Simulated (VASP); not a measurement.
# K3BiO3 (I-43m) in VASP: single point with LDA

Aim: the single point of K3BiO3 with LDA.

All numbers are computed with VASP 6.6.1; they aren't measurements. Logs are shortened: lines on timing, memory, paths and dates and some standing lists are left out, and cuts for length are marked.

**1. The cell of the first run**

The structure is cubic, space group I-43m (No. 217). Conventional cell: a = 10.411 Å, b = 10.411 Å, c = 10.411 Å, α = 90.00°, β = 90.00°, γ = 90.00°. K (site symmetry m) has 5 O at 2.62 to 2.71 Å and 9 K at 3.33 to 4.05 Å and 3 Bi at 3.45 to 3.83 Å within 4.1 Å. Within 2.7 Å of Bi (site symmetry 3m) lie 3 O at 2.07 Å. O (site symmetry m) has 1 Bi at 2.07 Å and 5 K at 2.62 to 2.71 Å within 2.8 Å.

**2. Single point, LDA**

INCAR

```
SYSTEM = K3BiO3
PREC = Accurate ; ENCUT = 520
EDIFF = 1E-7 ; ISMEAR = -1
SIGMA = 0.01 ; LREAL = Auto
LASPH = .TRUE. ; NELM = 60
ALGO = Normal ; ISIF = 2
LWAVE = .FALSE. ; LCHARG = .FALSE.
NBANDS = 140
```

KPOINTS

```
Automatic mesh
0
G
  4 4 4
  0 0 0
```

POSCAR

```
K3BiO3
1.0
   -5.2053680658      5.2053680658      5.2053680658
    5.2053680658     -5.2053680658      5.2053680658
    5.2053680658      5.2053680658     -5.2053680658
K Bi O
12 4 12
Direct
    0.7250697093      0.2447020631      0.7250697093
    0.2749302907      1.0000000000      0.5196323539
    1.0000000000      0.2749302907      0.5196323539
    0.4803676461      0.4803676461      0.7552979369
    1.0000000000      0.5196323539      0.2749302907
    0.5196323539      1.0000000000      0.2749302907
    0.4803676461      0.7552979369      0.4803676461
    0.2749302907      0.5196323539      1.0000000000
    0.5196323539      0.2749302907      1.0000000000
    0.7250697093      0.7250697093      0.2447020631
    0.2447020631      0.7250697093      0.7250697093
    0.7552979369      0.4803676461      0.4803676461
    0.2906867135      0.2906867135      0.2906867135
    1.0000000000      0.7093132865      1.0000000000
    0.7093132865      1.0000000000      1.0000000000
    1.0000000000      1.0000000000      0.7093132865
    0.4727732272      0.4727732272      0.2600858373
    1.0000000000      0.7873126101      0.5272267728
    0.7873126101      1.0000000000      0.5272267728
    0.2126873899      0.7399141627      0.2126873899
    1.0000000000      0.5272267728      0.7873126101
    0.5272267728      1.0000000000      0.7873126101
    0.4727732272      0.2600858373      0.4727732272
    0.7873126101      0.5272267728      1.0000000000
    0.5272267728      0.7873126101      1.0000000000
    0.2126873899      0.2126873899      0.7399141627
    0.7399141627      0.2126873899      0.2126873899
    0.2600858373      0.4727732272      0.4727732272
```

Potentials or basis: VASP PAW LDA potentials, release 64 (K_sv, Bi_d, O).

The run is started by

```bash
$ cat potpaw_LDA.64/K_sv/POTCAR potpaw_LDA.64/Bi_d/POTCAR potpaw_LDA.64/O/POTCAR > POTCAR
$ mpirun -np 1 vasp_std > vasp.out
```

OUTCAR:

```text
SYSTEM = K3BiO3
   PREC = Accurate
   ENCUT = 520
   EDIFF = 1E-7
   ISMEAR = -1
   LREAL = Auto
   LASPH = .TRUE.
   NELM = 60
   ISIF = 2

 ion  position               nearest neighbor table
   1  0.725  0.245  0.725-  21 2.62  24 2.62  22 2.69  19 2.69  23 2.71   6 3.33   2 3.33  14 3.45
                             3 3.55   9 3.55   4 3.55  12 3.55   7 3.60  16 3.83  15 3.83
   2  0.275  0.000  0.520-  18 2.62  26 2.62  23 2.69  20 2.69  22 2.71   7 3.33   1 3.33  16 3.45
                             5 3.55   9 3.55   4 3.55  11 3.55   6 3.60  13 3.83  14 3.83
   3  0.000  0.275  0.520-  19 2.62  26 2.62  28 2.69  27 2.69  21 2.71  12 3.33  11 3.33  16 3.45
                             6 3.55   8 3.55   1 3.55   4 3.55   5 3.60  13 3.83  15 3.83
   4  0.480  0.480  0.755-  23 2.62  28 2.62  25 2.69  24 2.69  26 2.71   9 3.33   8 3.33  13 3.45
                             2 3.55   3 3.55   1 3.55  11 3.55  10 3.60  15 3.83  14 3.83
   5  0.000  0.520  0.275-  24 2.62  20 2.62  28 2.69  27 2.69  18 2.71  12 3.33  11 3.33  14 3.45
                             2 3.55   9 3.55   7 3.55  10 3.55   3 3.60  13 3.83  15 3.83
   6  0.520  0.000  0.275-  25 2.62  27 2.62  23 2.69  20 2.69  19 2.71   7 3.33   1 3.33  15 3.45
                             3 3.55   8 3.55  10 3.55  12 3.55   2 3.60  13 3.83  14 3.83
   7  0.480  0.755  0.480-  17 2.62  28 2.62  22 2.69  19 2.69  20 2.71   6 3.33   2 3.33  13 3.45
                             5 3.55   8 3.55  10 3.55  11 3.55   1 3.60  15 3.83  16 3.83
   8  0.275  0.520  0.000-  21 2.62  20 2.62  17 2.69  26 2.69  25 2.71   4 3.33  10 3.33  14 3.45
                             6 3.55   3 3.55   7 3.55  11 3.55   9 3.60  16 3.83  13 3.83
   9  0.520  0.275  0.000-  22 2.62  27 2.62  17 2.69  26 2.69  24 2.71   4 3.33  10 3.33  15 3.45
[... 13 lines left out ...]
  16  0.000  0.000  0.709-  26 2.07  19 2.07  18 2.07   3 3.45   2 3.45  10 3.45  11 3.83   1 3.83
                             9 3.83   8 3.83  12 3.83   7 3.83
  17  0.473  0.473  0.260-  13 2.07  12 2.62   7 2.62   8 2.69   9 2.69  10 2.71
  18  0.000  0.787  0.527-  16 2.07   2 2.62  10 2.62  11 2.69  12 2.69   5 2.71
  19  0.787  0.000  0.527-  16 2.07   3 2.62  10 2.62   1 2.69   7 2.69   6 2.71
  20  0.213  0.740  0.213-  14 2.07   8 2.62   5 2.62   6 2.69   2 2.69   7 2.71
  21  0.000  0.527  0.787-  14 2.07   8 2.62   1 2.62  11 2.69  12 2.69   3 2.71
  22  0.527  0.000  0.787-  15 2.07   9 2.62  11 2.62   1 2.69   7 2.69   2 2.71
  23  0.473  0.260  0.473-  13 2.07  12 2.62   4 2.62   2 2.69   6 2.69   1 2.71
  24  0.787  0.527  0.000-  14 2.07   5 2.62   1 2.62  10 2.69   4 2.69   9 2.71
  25  0.527  0.787  0.000-  15 2.07   6 2.62  11 2.62  10 2.69   4 2.69   8 2.71
  26  0.213  0.213  0.740-  16 2.07   3 2.62   2 2.62   9 2.69   8 2.69   4 2.71
  27  0.740  0.213  0.213-  15 2.07   9 2.62   6 2.62   5 2.69   3 2.69  12 2.71
  28  0.260  0.473  0.473-  13 2.07   7 2.62   4 2.62   3 2.69   5 2.69  11 2.71

  LATTYP: Found a body centered cubic cell.
 ALAT       =    10.4107361316

  Lattice vectors:

 A1 = (  -5.2053680658,   5.2053680658,   5.2053680658)
 A2 = (   5.2053680658,  -5.2053680658,   5.2053680658)
 A3 = (   5.2053680658,   5.2053680658,  -5.2053680658)

Analysis of symmetry for initial positions (statically):
=====================================================================
 Subroutine PRICEL returns:
 Original cell was already a primitive cell.

[... 178 lines left out ...]
  Fermi-wavevector in a.u.,A,eV,Ry     =   1.231234  2.326694 20.625565  1.515936
  Thomas-Fermi vector in A             =   2.366051
   LORBIT       =      0    0 simple, 1 ext, 2 COOP (PROOUT), +10 PAW based schemes
   GGA     = CA    functional components
   LHFCALC =     F    Hartree Fock is set to
   AEXX    =    0.0000 exact exchange contribution
   IVDW    =     0    specifies the selected vdW correction
   LEPSILON=     F    determine dielectric tensor
   LRPA    =     F    only Hartree local field effects (RPA)
 non-spin polarized calculation
  energy-cutoff  :      520.00
  volume of cell :      564.18
 maximum number of plane-waves:     15299
 NGX is ok and might be reduce to    70
   NGX = 33   NGY = 33   NGZ = 33

 number of electron     239.9999979 magnetization

 Free energy of the ion-electron system (eV)
  ---------------------------------------------------
  ext. energy  EPLUGINS =         0.00000000
  ---------------------------------------------------
  free energy    TOTEN  =      -141.51106088 eV

  energy without entropy =     -141.51106088  energy(sigma->0) =     -141.51106088

 E-fermi :   1.3050     XC(G=0):  -9.4742

 val. band max:        0.9575533154   @ k =   0.5000   0.0000   0.0000
 cond. band min:       3.9312110948   @ k =   0.2500   0.2500   0.2500
 fundamental gap:      2.9736577794
 Fermi energy:         1.3050235799

 k-point     1 :       0.0000    0.0000    0.0000
  band No.  band energies     occupation
      1     -26.9413      2.00000
      2     -26.8467      2.00000
      3     -26.8467      2.00000
      4     -26.8267      2.00000
      5     -26.8267      2.00000
      6     -26.8267      2.00000
[... 1069 lines left out ...]
    131       6.3838      0.00000
    132       6.3838      0.00000
 [bands above 132 left out]

------------------------ aborting loop because EDIFF is reached ----------------------------------------

  FORCE on cell =-STRESS in cart. coord.  units (eV):
  Direction    XX          YY          ZZ          XY          YZ          ZX
  --------------------------------------------------------------------------------------
  -------------------------------------------------------------------------------------
  Total        1.2772373      1.2772373      1.2772373      0.0000000      0.0000000     -0.0000000
  in kB        3.6271694      3.6271694      3.6271694      0.0000000      0.0000000     -0.0000000
  external PRESSURE =       3.6271694 kB  Pullay stress =       0.0000000 kB

 VOLUME and BASIS-vectors are now :
 -----------------------------------------------------------------------------
  energy-cutoff  :      520.00
  volume of cell :      564.18
      direct lattice vectors                 reciprocal lattice vectors
    -5.205368066  5.205368066  5.205368066     0.000000000  0.096054687  0.096054687
     5.205368066 -5.205368066  5.205368066     0.096054687  0.000000000  0.096054687
     5.205368066  5.205368066 -5.205368066     0.096054687  0.096054687  0.000000000

 POSITION                                       TOTAL-FORCE (eV/Angst)
 -----------------------------------------------------------------------------------
      1.27376      6.27475      1.27376        -0.008135      0.007483     -0.008135
      1.27376      4.13599     -1.27376        -0.008135     -0.007483      0.008135
      4.13599      1.27376     -1.27376        -0.007483     -0.008135      0.008135
      3.93160      3.93160      1.06938         0.008135      0.008135      0.007483
      4.13599     -1.27376      1.27376        -0.007483      0.008135     -0.008135
     -1.27376      4.13599      1.27376         0.008135     -0.007483     -0.008135
[... 20 lines left out ...]
     -1.63729      3.85153      3.85153         0.049127      0.002771      0.002771
      3.56807      1.35384      1.35384         0.049127     -0.002771     -0.002771
 -----------------------------------------------------------------------------------
    total drift:                                0.000001      0.000001      0.000001

  FREE ENERGIE OF THE ION-ELECTRON SYSTEM (eV)
  ---------------------------------------------------
  free  energy   TOTEN  =      -141.5110608819 eV

  energy  without entropy=     -141.5110608819  energy(sigma->0) =     -141.51106088
```

OSZICAR:

```text
N       E                     dE             d eps       ncg     rms          rms(c)
DAV:   1     0.288285160505E+04    0.28829E+04   -0.11661E+05  2296   0.177E+03
DAV:   2     0.290053369150E+03   -0.25928E+04   -0.24936E+04  2384   0.548E+02
DAV:   3    -0.146803151348E+03   -0.43686E+03   -0.42839E+03  2900   0.216E+02
DAV:   4    -0.177489482894E+03   -0.30686E+02   -0.30500E+02  2872   0.576E+01
DAV:   5    -0.179731372134E+03   -0.22419E+01   -0.22390E+01  4232   0.133E+01    0.337E+01
DAV:   6    -0.142069177913E+03    0.37662E+02   -0.19347E+02  3232   0.652E+01    0.224E+01
DAV:   7    -0.142718069803E+03   -0.64889E+00   -0.30438E+01  2664   0.132E+01    0.144E+01
DAV:   8    -0.142132413020E+03    0.58566E+00   -0.12488E+01  2968   0.957E+00    0.569E+00
DAV:   9    -0.141473866277E+03    0.65855E+00   -0.33996E+00  2992   0.591E+00    0.773E-01
DAV:  10    -0.141508181069E+03   -0.34315E-01   -0.31240E-01  2904   0.139E+00    0.482E-01
DAV:  11    -0.141510744933E+03   -0.25639E-02   -0.42339E-02  3960   0.512E-01    0.216E-01
DAV:  12    -0.141511094681E+03   -0.34975E-03   -0.37505E-03  2976   0.254E-01    0.935E-02
DAV:  13    -0.141511075811E+03    0.18869E-04   -0.12220E-03  3384   0.102E-01    0.555E-02
DAV:  14    -0.141511060081E+03    0.15730E-04   -0.22313E-04  3152   0.464E-02    0.157E-02
DAV:  15    -0.141511060635E+03   -0.55396E-06   -0.21271E-05  3368   0.137E-02    0.407E-03
DAV:  16    -0.141511060887E+03   -0.25204E-06   -0.34728E-06  3296   0.678E-03    0.390E-03
DAV:  17    -0.141511060882E+03    0.52896E-08   -0.27818E-07  1848   0.229E-03
   1 F= -.14151106E+03 E0= -.14151106E+03  d E =-.287686E-15
```

stdout:

```text
POSCAR found type information on POSCAR K BiO
 POSCAR found :  3 types and      28 ions
 scaLAPACK will be used
 LDA part: xc-table for (Slater(with rela. corr.)+CA(PZ))
 , standard interpolation
 POSCAR, INCAR and KPOINTS ok, starting setup
 FFT: planning ... GRIDC
 FFT: planning ... GRID_SOFT
 FFT: planning ... GRID
 WAVECAR not read
 entering main loop
```

It took 20 min on 1 thread of Intel Xeon Platinum 8559C (Emerald Rapids), shared host; peak memory 0.72 GiB.

What came out:

* Free energy: -141.5111 eV
* Pressure: 0.4 GPa
* Largest force: 0.131 eV/Å
* Band gap on the k mesh: 2.97 eV (least direct gap 3.00 eV)

Forces on the atoms (eV/Å):
```
K   -0.008  0.007 -0.008
K   -0.008 -0.007  0.008
K   -0.007 -0.008  0.008
K    0.008  0.008  0.007
K   -0.007  0.008 -0.008
K    0.008 -0.007 -0.008
K    0.008  0.007  0.008
K   -0.008  0.008 -0.007
K    0.008 -0.008 -0.007
K   -0.008 -0.008  0.007
K    0.007 -0.008 -0.008
K    0.007  0.008  0.008
Bi  -0.075 -0.075 -0.075
Bi   0.075 -0.075  0.075
Bi  -0.075  0.075  0.075
Bi   0.075  0.075 -0.075
O   -0.003 -0.003  0.049
O   -0.049  0.003 -0.003
O    0.003 -0.049 -0.003
O    0.003  0.049  0.003
O   -0.049 -0.003  0.003
O   -0.003 -0.049  0.003
O   -0.003  0.049 -0.003
O    0.003 -0.003 -0.049
O   -0.003  0.003 -0.049
O    0.003  0.003  0.049
O    0.049  0.003  0.003
O    0.049 -0.003 -0.003
```

Levels at points of the mesh, in eV from the valence-band top:
```
           k point  band 116  band 117  band 118  band 119  band 120  band 121  band 122  band 123  band 124  band 125
(0.00, 0.00, 0.00)     -0.39     -0.39     -0.01     -0.01     -0.01      3.29      3.33      3.33      3.33      4.09
(0.50, 0.00, 0.00)     -0.42     -0.41     -0.07     -0.05      0.00      3.05      3.08      3.10      3.77      4.05
(0.50, 0.50, 0.50)     -0.44     -0.31     -0.04     -0.04     -0.04      3.33      3.33      3.33      3.63      3.63
```

Caveat: spin-orbit coupling is left out, which moves the levels of the heavy elements. A k mesh can miss the band edges.
